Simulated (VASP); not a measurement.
Set up this calculation in VASP 6.6.1, as the native input.

```yaml
Task: md scan
Functional: PBE
Potentials_or_basis: VASP PAW PBE potentials, release 64 (Cd, S)
Cutoff: 360 eV
k_mesh: 6 × 6 × 6
Occupations: gaussian, width 0.03 eV
Spin: no spin polarisation
Mode_name: optical mode at Gamma along x
Step_ang: 0.02
Start_ang: -0.08
Mode_mass_amu: 24.9456
Ladder: scan
Ladder_role: point
Ladder_axis: k_mesh
Ladder_value: 6 × 6 × 6
Further_INCAR_settings: ALGO = Normal; EDIFF = 1e-07; ISYM = 0; IBRION = 0; POTIM = 1; NSW = 9
```

The structure of CdS lies in POSCAR:

```
CdS
1.0
    0.0000000000      2.7532440000      2.7532440000
    2.7532440000      0.0000000000      2.7532440000
    2.7532440000      2.7532440000      0.0000000000
Cd S
1 1
Direct
    0.0032239560     -0.0032239560     -0.0032239560
    0.4886956396      0.5113043604      0.5113043604

    0.0044381688   0.0000000000   0.0000000000
   -0.0155618312   0.0000000000   0.0000000000
```

Measurements of this composition are mostly on another form, of space group No. 186.

These files were run (other wordings do the same):

INCAR

```
SYSTEM = CdS
GGA = PE
PREC = Accurate
ENCUT = 360
EDIFF = 1E-7
ALGO = Normal
LREAL = .FALSE.
LASPH = .TRUE.
ISMEAR = 0
SIGMA = 0.03
ISYM = 0
LWAVE = .FALSE.
LCHARG = .FALSE.
IBRION = 0
SMASS = -2
POTIM = 1
NSW = 9
NELMIN = 4
KPAR = 2
```

KPOINTS

```
Automatic mesh
0
Gamma
  6 6 6
  0 0 0
```

Potentials or basis: VASP PAW PBE potentials, release 64 (Cd, S).

Launch:

```sh
$ cat potpaw_PBE.64/Cd/POTCAR potpaw_PBE.64/S/POTCAR > POTCAR
$ mpirun -np 2 vasp_std > vasp.out
```

Run time: 30 s on 2 MPI ranks on Intel(R) Xeon(R) Platinum 8375C CPU @ 2.90GHz (Ice Lake), with other jobs on the host, peak memory 0.19 GiB a rank.
